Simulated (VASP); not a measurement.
SrCd, 2 atoms in the cell. The structure is cubic, space group Pm-3m (No. 221). Conventional cell: a = 4.003 Å, b = 4.003 Å, c = 4.003 Å, α = 90.00°, β = 90.00°, γ = 90.00°. Sr (site symmetry m-3m) is surrounded by 8 Cd at 3.47 Å. Around Cd (site symmetry m-3m) lie 8 Sr at 3.47 Å. 

```yaml
Program: VASP 6.6.1
Task: electric field gradients
Functional: PBE
Potentials_or_basis: VASP PAW PBE potentials, release 64 (Sr_sv, Cd)
Cutoff: 520 eV
k_mesh: 10 × 10 × 10
Occupations: fermi-dirac, width 0.08 eV
Spin: no spin polarisation
Dipole_correction: no
Further_INCAR_settings: ALGO = Fast; EDIFF = 1e-08; NBANDS = 18
```

Potentials or basis: VASP PAW PBE potentials, release 64 (Sr_sv, Cd).

Command:

```console
$ cat potpaw_PBE.64/Sr_sv/POTCAR potpaw_PBE.64/Cd/POTCAR > POTCAR
$ mpirun -np 1 vasp_std > vasp.out
```

Hardware: 1 thread of Intel(R) Xeon(R) Platinum 8559C (Emerald Rapids) (shared host).

Question: Estimate the wall time of this run.

Answer: Wall time 43 s on 1 thread of Intel(R) Xeon(R) Platinum 8559C (Emerald Rapids), on a shared host, peak memory 0.2 GiB. Counts: scf iterations 20, k points 56.
